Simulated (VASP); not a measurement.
# GePbS2 (Amm2) in VASP: notebook

Runs on GePbS2. Level: PBEsol. Tasks: single point, relaxation of cell and atoms.

Program: VASP 6.6.1. These are calculated values, not measurements. Logs are shortened: lines on timing, memory, paths and dates and some standing lists are left out, and cuts for length are marked.

**1. The cell of the first run**

The structure is orthorhombic, space group Amm2 (No. 38). The conventional cell has a = 4.017 Å, b = 3.941 Å, c = 11.094 Å, α = 90.00°, β = 90.00°, γ = 90.00°. Within 4.1 Å of Pb (site symmetry mm2) lie 7 S at 2.86 to 3.33 Å and 6 Ge at 3.36 to 4.01 Å and 4 Pb at 3.94 to 4.02 Å. Ge (site symmetry mm2) has 5 S at 2.30 to 2.81 Å within 3.0 Å. S (site symmetry mm2) has 1 Ge at 2.30 Å and 4 Pb at 2.87 Å within 3.0 Å. S (site symmetry mm2) has 4 Ge at 2.81 Å and 3 Pb at 2.86 to 3.33 Å and 10 S at 3.64 to 4.02 Å within 4.1 Å.

**2. Single point, PBEsol**

INCAR

```
SYSTEM = GePbS2
  PREC = Accurate
  ENCUT = 520
  EDIFF = 1E-7
  ISMEAR = -1
  SIGMA = 0.05
  LREAL = .FALSE.
  LASPH = .TRUE.
  NELM = 80
  ALGO = Normal
  ISIF = 2
  LWAVE = .FALSE.
  LCHARG = .FALSE.
  GGA = PS
  NBANDS = 28
```

KPOINTS

```
regular mesh
0
G
  6 6 6
  0 0 0
```

POSCAR

```
GePbS2
1.0
    1.9706135025     -5.5467889254      0.0000000000
    1.9706135025      5.5467889254      0.0000000000
    0.0000000000      0.0000000000      4.0168872463
Pb Ge S
1 1 2
Direct
    0.8914855974      0.1085144026      0.7500000000
    0.1339473532      0.8660526468      0.2500000000
    0.3413029850      0.6586970150      0.2500000000
    0.6332640643      0.3667359357      0.7500000000
```

Potentials or basis: VASP PAW PBE potentials, release 64 (Pb_d, Ge_d, S).

The run is started by

```bash
$ cat potpaw_PBE.64/Pb_d/POTCAR potpaw_PBE.64/Ge_d/POTCAR potpaw_PBE.64/S/POTCAR > POTCAR
$ mpirun -np 1 vasp_std > vasp.out
```

OUTCAR:

```text
SYSTEM = GePbS2
   PREC = Accurate
   ENCUT = 520
   EDIFF = 1E-7
   ISMEAR = -1
   LREAL = .FALSE.
   LASPH = .TRUE.
   NELM = 80
   ISIF = 2
   GGA = PS

 ion  position               nearest neighbor table
   1  0.891  0.109  0.750-   4 2.86   3 2.87   3 2.87   3 2.87   3 2.87   4 3.33   4 3.33   2 3.36
                             2 3.36
   2  0.134  0.866  0.250-   3 2.30   4 2.81   4 2.81   4 2.81   4 2.81   1 3.36   1 3.36
   3  0.341  0.659  0.250-   2 2.30   1 2.87   1 2.87   1 2.87   1 2.87
   4  0.633  0.367  0.750-   2 2.81   2 2.81   2 2.81   2 2.81   1 2.86   1 3.33   1 3.33

  LATTYP: Found a base centered orthorhombic cell.
 ALAT       =     3.9412270050
 B/A-ratio  =     2.8147523187
 C/A-ratio  =     1.0191971285

  Lattice vectors:

 A1 = (   1.9706135025,  -5.5467889254,   0.0000000000)
 A2 = (   1.9706135025,   5.5467889254,   0.0000000000)
 A3 = (   0.0000000000,   0.0000000000,   4.0168872463)

Analysis of symmetry for initial positions (statically):
=====================================================================
 Subroutine PRICEL returns:
 Original cell was already a primitive cell.

 Routine SETGRP: Setting up the symmetry group for a
 base centered orthorhombic supercell.

 Subroutine GETGRP returns: Found  4 space group operations
 (whereof  2 operations were pure point group operations)
 out of a pool of  8 trial point group operations.

The static configuration has the point symmetry C_1h.
 The point group associated with its full space group is C_2v.

Analysis of symmetry for dynamics (positions and initial velocities):
=====================================================================
 Subroutine PRICEL returns:
 Original cell was already a primitive cell.

 Routine SETGRP: Setting up the symmetry group for a
 base centered orthorhombic supercell.

 Subroutine GETGRP returns: Found  4 space group operations
 (whereof  2 operations were pure point group operations)
 out of a pool of  8 trial point group operations.

The dynamic configuration has the point symmetry C_1h.
 The point group associated with its full space group is C_2v.

 Subroutine INISYM returns: Found  4 space group operations
 (whereof  2 operations are pure point group operations),
 and found     1 'primitive' translations

----------------------------------------------------------------------------------------

                                     Primitive cell

  volume of cell :      87.8138

  direct lattice vectors                    reciprocal lattice vectors
     1.970613503 -5.546788925  0.000000000     0.253728090 -0.090142244  0.000000000
     1.970613503  5.546788925  0.000000000     0.253728090  0.090142244  0.000000000
     0.000000000  0.000000000  4.016887246     0.000000000  0.000000000  0.248948984

  length of vectors
     5.886440772  5.886440772  4.016887246     0.269264865  0.269264865  0.248948984

  position of ions in fractional coordinates (direct lattice)
     0.891485597  0.108514403  0.750000000
     0.133947353  0.866052647  0.250000000
     0.341302985  0.658697015  0.250000000
     0.633264064  0.366735936  0.750000000

  ion indices of the primitive-cell ions
   primitive index   ion index
                 1           1
                 2           2
                 3           3
                 4           4

----------------------------------------------------------------------------------------

 KPOINTS: regular mesh

Automatic generation of k-mesh.
 Grid dimensions read from file:
 generate k-points for:    6    6    6

 Generating k-lattice:

  Cartesian coordinates                     Fractional coordinates (reciprocal lattice)
     0.042288015 -0.015023707  0.000000000     0.166666667  0.000000000  0.000000000
     0.042288015  0.015023707  0.000000000     0.000000000  0.166666667  0.000000000
     0.000000000  0.000000000  0.041491497     0.000000000  0.000000000  0.166666667

  Length of vectors
     0.044877478  0.044877478  0.041491497

  Shift w.r.t. Gamma in fractional coordinates (k-lattice)
     0.000000000  0.000000000  0.000000000

 Subroutine IBZKPT returns following result:
 ===========================================

 Found     52 irreducible k-points:

 Following reciprocal coordinates:
            Coordinates               Weight
  0.000000  0.000000  0.000000      1.000000
  0.166667 -0.000000  0.000000      4.000000
  0.333333  0.000000  0.000000      4.000000
  0.500000 -0.000000  0.000000      2.000000
  0.166667  0.166667  0.000000      2.000000
  0.333333  0.166667  0.000000      4.000000
[... 16 lines left out ...]
  0.333333  0.333333  0.166667      4.000000
  0.500000  0.333333  0.166667      8.000000
 [... further k-points ...]
   k-points           NKPTS =     52   k-points in BZ     NKDIM =     52   number of bands    NBANDS=     28
   number of dos      NEDOS =    301   number of ions     NIONS =      4
   total plane-waves  NPLWV =  69120
   dimension x,y,z NGX =    48 NGY =   48 NGZ =   30
   dimension x,y,z NGXF=    96 NGYF=   96 NGZF=   60
   ions per type =               1   1   2
   NGX,Y,Z   is equivalent  to a cutoff of  13.56, 13.56, 12.42 a.u.
   NGXF,Y,Z  is equivalent  to a cutoff of  27.11, 27.11, 24.83 a.u.
 SYSTEM =  GePbS2
   PREC   = accura    normal or accurate (medium, high low for compatibility)
   ISTART =      0    job   : 0-new  1-cont  2-samecut
   ICHARG =      2    charge: 1-file 2-atom 10-const
   ISPIN  =      1    spin polarized calculation?
   LNONCOLLINEAR =      F non collinear calculations
   LSORBIT =      F    spin-orbit coupling
   LASPH  =      T    aspherical Exc in radial PAW
   ENCUT  =  520.0 eV  38.22 Ry    6.18 a.u.  10.94 10.94  7.47*2*pi/ulx,y,z
   NELM   =     80;   NELMIN=  2; NELMDL= -5     # of ELM steps
   EDIFF  = 0.1E-06   stopping-criterion for ELM
   LREAL  =      F    real-space projection
   EDIFFG = 0.1E-05   stopping-criterion for IOM
   NSW    =      0    number of steps for IOM
   IBRION =     -1    ionic relax: 0-MD 1-quasi-New 2-CG
   NFREE  =      0    steps in history (QN), initial steepest desc. (CG)
   ISIF   =      2    stress and relaxation
   ISYM   =      2    0-nonsym 1-usesym 2-fastsym
   POTIM  = 0.5000    time-step for ionic-motion
   TEBEG  =    0.0;   TEEND  =   0.0 temperature during run
   PSTRESS=    0.0 pullay stress
   NELECT =      40.0000    total number of electrons
   NUPDOWN=      -1.0000    fix difference up-down
   EMIN   =  10.00;   EMAX   =-10.00  energy-range for DOS
   EFERMI =   0.00;   METHOD = LEGACY
   ISMEAR =    -1;   SIGMA  =   0.05  broadening in eV -4-tet -1-fermi 0-gaus
   EFERMI_NEDOS =   21; number of points for ismear=-14 and -15
   IALGO  =     38    algorithm
   IMIX   =      4    mixing-type and parameters
     AMIX     =   0.40;   BMIX     =  1.00
     AMIX_MAG =   1.60;   BMIX_MAG =  1.00
  volume/ion in A,a.u.               =      21.95       148.15
  Fermi-wavevector in a.u.,A,eV,Ry     =   1.259623  2.380342 21.587685  1.586650
  Thomas-Fermi vector in A             =   2.393174
   LORBIT       =      0    0 simple, 1 ext, 2 COOP (PROOUT), +10 PAW based schemes
   GGA     = PS    functional components
   LHFCALC =     F    Hartree Fock is set to
   AEXX    =    0.0000 exact exchange contribution
   IVDW    =     0    specifies the selected vdW correction
   LEPSILON=     F    determine dielectric tensor
   LRPA    =     F    only Hartree local field effects (RPA)
 non-spin polarized calculation
  energy-cutoff  :      520.00
  volume of cell :       87.81
 maximum number of plane-waves:      2396
 NGX is ok and might be reduce to    48
   NGX = 21   NGY = 21   NGZ = 15

 number of electron      39.9999992 magnetization

 Free energy of the ion-electron system (eV)
  ---------------------------------------------------
  ext. energy  EPLUGINS =         0.00000000
  ---------------------------------------------------
  free energy    TOTEN  =       -19.17090103 eV

  energy without entropy =      -19.17085379  energy(sigma->0) =      -19.17087741

 E-fermi :   6.0724     XC(G=0): -10.4107

 val. band max:        5.7715575077   @ k =   0.0000   0.0000   0.5000
 cond. band min:       6.3165757993   @ k =   0.5000   0.5000   0.0000
 fundamental gap:      0.5450182917
 Fermi energy:         6.0723821068

 k-point     1 :       0.0000    0.0000    0.0000
  band No.  band energies     occupation
      1     -18.6698      2.00000
      2     -18.6651      2.00000
      3     -18.6219      2.00000
      4     -18.6102      2.00000
      5     -18.6077      2.00000
      6     -10.8810      2.00000
[... 20 lines left out ...]
     27      11.7750      0.00000
     28      12.6516      0.00000

 k-point     2 :       0.1667   -0.0000    0.0000
  band No.  band energies     occupation
      1     -18.6688      2.00000
      2     -18.6658      2.00000
      3     -18.6213      2.00000
      4     -18.6102      2.00000
      5     -18.6081      2.00000
      6     -10.8663      2.00000
[... 20 lines left out ...]
     27      12.2774      0.00000
     28      13.1187      0.00000

 k-point     3 :       0.3333    0.0000    0.0000
  band No.  band energies     occupation
      1     -18.6671      2.00000
      2     -18.6667      2.00000
      3     -18.6200      2.00000
      4     -18.6101      2.00000
      5     -18.6090      2.00000
      6     -10.8465      2.00000
[... 20 lines left out ...]
     27      13.3968      0.00000
     28      13.8211      0.00000

 k-point     4 :       0.5000   -0.0000    0.0000
  band No.  band energies     occupation
      1     -18.6677      2.00000
      2     -18.6657      2.00000
      3     -18.6193      2.00000
      4     -18.6100      2.00000
      5     -18.6094      2.00000
      6     -10.8369      2.00000
[... 20 lines left out ...]
     27      14.0198      0.00000
     28      14.8935      0.00000

 k-point     5 :       0.1667    0.1667    0.0000
  band No.  band energies     occupation
      1     -18.6671      2.00000
      2     -18.6667      2.00000
      3     -18.6200      2.00000
      4     -18.6101      2.00000
      5     -18.6090      2.00000
      6     -10.8478      2.00000
[... 20 lines left out ...]
     27      13.3197      0.00000
     28      13.3906      0.00000

 k-point     6 :       0.3333    0.1667    0.0000
  band No.  band energies     occupation
      1     -18.6677      2.00000
      2     -18.6657      2.00000
      3     -18.6193      2.00000
      4     -18.6101      2.00000
      5     -18.6094      2.00000
      6     -10.8365      2.00000
[... 463 lines left out ...]
      5     -18.6081      2.00000
      6     -10.8507      2.00000
[... 20 lines left out ...]
     27      12.6977      0.00000
     28      13.5305      0.00000

 k-point    22 :      -0.1667    0.1667    0.1667
  band No.  band energies     occupation
      1     -18.6689      2.00000
      2     -18.6657      2.00000
      3     -18.6213      2.00000
      4     -18.6106      2.00000
      5     -18.6077      2.00000
      6     -10.8660      2.00000
[... 20 lines left out ...]
     27      11.7240      0.00000
     28      13.2269      0.00000

 k-point    23 :       0.3333    0.3333    0.1667
  band No.  band energies     occupation
      1     -18.6680      2.00000
      2     -18.6657      2.00000
      3     -18.6195      2.00000
      4     -18.6105      2.00000
      5     -18.6089      2.00000
      6     -10.8655      2.00000
[... 20 lines left out ...]
     27      12.6382      0.00000
     28      13.3286      0.00000

 k-point    24 :       0.5000    0.3333    0.1667
  band No.  band energies     occupation
      1     -18.6679      2.00000
      2     -18.6664      2.00000
      3     -18.6205      2.00000
      4     -18.6106      2.00000
      5     -18.6081      2.00000
      6     -10.8475      2.00000
[... 20 lines left out ...]
     27      12.5301      0.00000
     28      13.5997      0.00000

 [... further k-points ...]

------------------------ aborting loop because EDIFF is reached ----------------------------------------

  FORCE on cell =-STRESS in cart. coord.  units (eV):
  Direction    XX          YY          ZZ          XY          YZ          ZX
  --------------------------------------------------------------------------------------
  -------------------------------------------------------------------------------------
  Total       -0.0043091     -0.0574101     -0.0004311      0.0000000      0.0000000      0.0000000
  in kB       -0.0786203     -1.0474566     -0.0078659      0.0000000      0.0000000      0.0000000
  external PRESSURE =      -0.3779809 kB  Pullay stress =       0.0000000 kB

 VOLUME and BASIS-vectors are now :
 -----------------------------------------------------------------------------
  energy-cutoff  :      520.00
  volume of cell :       87.81
      direct lattice vectors                 reciprocal lattice vectors
     1.970613503 -5.546788925  0.000000000     0.253728090 -0.090142244  0.000000000
     1.970613503  5.546788925  0.000000000     0.253728090  0.090142244  0.000000000
     0.000000000  0.000000000  4.016887246     0.000000000  0.000000000  0.248948984

 POSITION                                       TOTAL-FORCE (eV/Angst)
 -----------------------------------------------------------------------------------
      1.97061     -4.34298      3.01267         0.000000     -0.002173      0.000000
      1.97061      4.06083      1.00422         0.000000     -0.009633      0.000000
      1.97061      1.76052      1.00422         0.000000      0.009278      0.000000
      1.97061     -1.47838      3.01267         0.000000      0.002528      0.000000
 -----------------------------------------------------------------------------------
    total drift:                                0.000000     -0.000095     -0.000000

  FREE ENERGIE OF THE ION-ELECTRON SYSTEM (eV)
  ---------------------------------------------------
  free  energy   TOTEN  =       -19.1709010325 eV

  energy  without entropy=      -19.1708537938  energy(sigma->0) =      -19.17087741
```

It took 81 s on 1 thread of AMD EPYC 9R45 (Zen 5), shared host; peak memory 0.28 GiB.

Results:

```
Free energy            : -19.1709 eV
Pressure               : 0.0 GPa
Largest force          : 0.010 eV/Å
Band gap on the k mesh : 0.55 eV (least direct gap 0.89 eV)
```

Forces on the atoms (eV/Å):
```
Pb   0.000 -0.002  0.000
Ge   0.000 -0.010  0.000
S    0.000  0.009  0.000
S    0.000  0.003  0.000
```

Stress tensor (GPa, compression positive):
```
-0.01  0.00  0.00
 0.00 -0.10  0.00
 0.00  0.00  0.00
```

Caveat: the PAW data sets were made with another functional, which shifts forces and pressure a little; spin-orbit coupling is left out, which moves the levels of the heavy elements. A k mesh can miss the band edges.

**3. Relaxation of cell and atoms, PBEsol**

This run uses another cell than the first one, of 23.11 Å³/atom.

INCAR

```
SYSTEM = GePbS2
ALGO = Normal
EDIFF = 1E-6
EDIFFG = -0.02
ENCUT = 600
GGA = PS
IBRION = 2
ISIF = 3
ISMEAR = -1
LASPH = .TRUE.
LCHARG = .FALSE.
LREAL = .FALSE.
LWAVE = .FALSE.
NELM = 80
NSW = 70
PREC = Accurate
SIGMA = 0.05
```

KPOINTS

```
k-points
0
G
  6 6 6
  0 0 0
```

POSCAR

```
GePbS2
1.0
    1.9829987200     -5.7120212700      0.0000000000
    1.9829987200      5.7120212700      0.0000000000
    0.0000000000      0.0000000000      4.0798466200
Pb Ge S
1 1 2
Direct
    0.8694366500      0.1305633500      0.7500000000
    0.1305633500      0.8694366500      0.2500000000
    0.3547970900      0.6452029100      0.2500000000
    0.6452029100      0.3547970900      0.7500000000
```

Potentials or basis: VASP PAW PBE potentials, release 64 (Pb_d, Ge_d, S).

The run is started by

```bash
$ cat potpaw_PBE.64/Pb_d/POTCAR potpaw_PBE.64/Ge_d/POTCAR potpaw_PBE.64/S/POTCAR > POTCAR
$ mpirun -np 1 vasp_std > vasp.out
```

It took 9.7 min on 1 thread of AMD EPYC 9R45 (Zen 5), shared host; peak memory 0.34 GiB.

Results (log left out):

| Quantity | Value |
| --- | --- |
| Free energy | -19.1719 eV |
| Relaxed volume | 21.93 Å³/atom |
| Relaxed cell | a = 5.873 Å, b = 5.873 Å, c = 4.025 Å, α = 90.00°, β = 90.00°, γ = 140.81° |
| Space group after relaxing (to 0.1 Å) | Amm2 (No. 38) |
| Energy gained by relaxing | 73.3 meV/atom |
| Ionic steps | 12 |
| Pressure after relaxing | 0.0 GPa |
| Largest force after relaxing | 0.014 eV/Å |
| Band gap on the k mesh | 0.57 eV (least direct gap 0.89 eV) |

Forces on the atoms (eV/Å):
```
Pb   0.000  0.006  0.000
Ge   0.000 -0.002  0.000
S    0.000  0.010  0.000
S    0.000 -0.014  0.000
```

Stress tensor (GPa, compression positive):
```
 0.04  0.00  0.00
 0.00  0.07  0.00
 0.00  0.00 -0.05
```

Step by step:
| step | energy change (eV) | largest force (eV/Å) | pressure (GPa) | volume (Å³) |
| --- | --- | --- | --- | --- |
| 1 | 0.0000 | 1.0507 | -0.75 | 92.42 |
| 2 | -0.1781 | 0.7129 | -0.34 | 90.99 |
| 3 | -0.2548 | 0.5666 | 0.98 | 89.09 |
| 4 | -0.2577 | 0.4047 | 0.68 | 89.44 |
| 5 | -0.2578 | 0.3987 | 0.76 | 89.38 |
| 6 | -0.2682 | 0.1617 | -0.84 | 90.90 |
| 7 | -0.2685 | 0.1907 | -0.72 | 90.71 |
| 8 | -0.2783 | 0.1498 | -0.58 | 89.92 |
| 9 | -0.2921 | 0.0267 | 0.11 | 87.60 |
| 10 | -0.2927 | 0.0611 | -0.06 | 87.82 |
| 11 | -0.2927 | 0.0636 | -0.11 | 87.84 |
| 12 | -0.2930 | 0.0137 | 0.02 | 87.72 |

Final structure:
```
Pb Ge S
1.0
     1.96941   -5.53303    0.00000
     1.96941    5.53303    0.00000
     0.00000    0.00000    4.02517
Pb Ge S
1 1 2
Direct
  0.89176 0.10824 0.75000
  0.13401 0.86599 0.25000
  0.34170 0.65830 0.25000
  0.63253 0.36747 0.75000
```

Levels at points of the mesh, in eV from the valence-band top:
| k point | band 18 | band 19 | band 20 | band 21 | band 22 | band 23 |
| --- | --- | --- | --- | --- | --- | --- |
| (0.00, 0.00, 0.00) | -2.26 | -1.74 | -0.86 | 3.94 | 4.40 | 4.60 |
| (0.50, 0.00, 0.00) | -1.55 | -0.98 | -0.24 | 1.30 | 1.36 | 1.89 |
| (0.50, 0.50, 0.00) | -2.29 | -1.61 | -0.60 | 0.57 | 3.92 | 4.06 |
| (0.00, 0.00, 0.50) | -1.48 | -0.57 | 0.00 | 0.98 | 1.68 | 1.83 |
| (0.50, 0.00, 0.50) | -4.02 | -2.15 | -1.49 | 2.57 | 2.77 | 4.87 |
| (0.50, 0.50, 0.50) | -1.67 | -0.91 | -0.53 | 1.43 | 2.18 | 2.19 |

Caveat: the PAW data sets were made with another functional, which shifts forces and pressure a little; spin-orbit coupling is left out, which moves the levels of the heavy elements. A k mesh can miss the band edges.
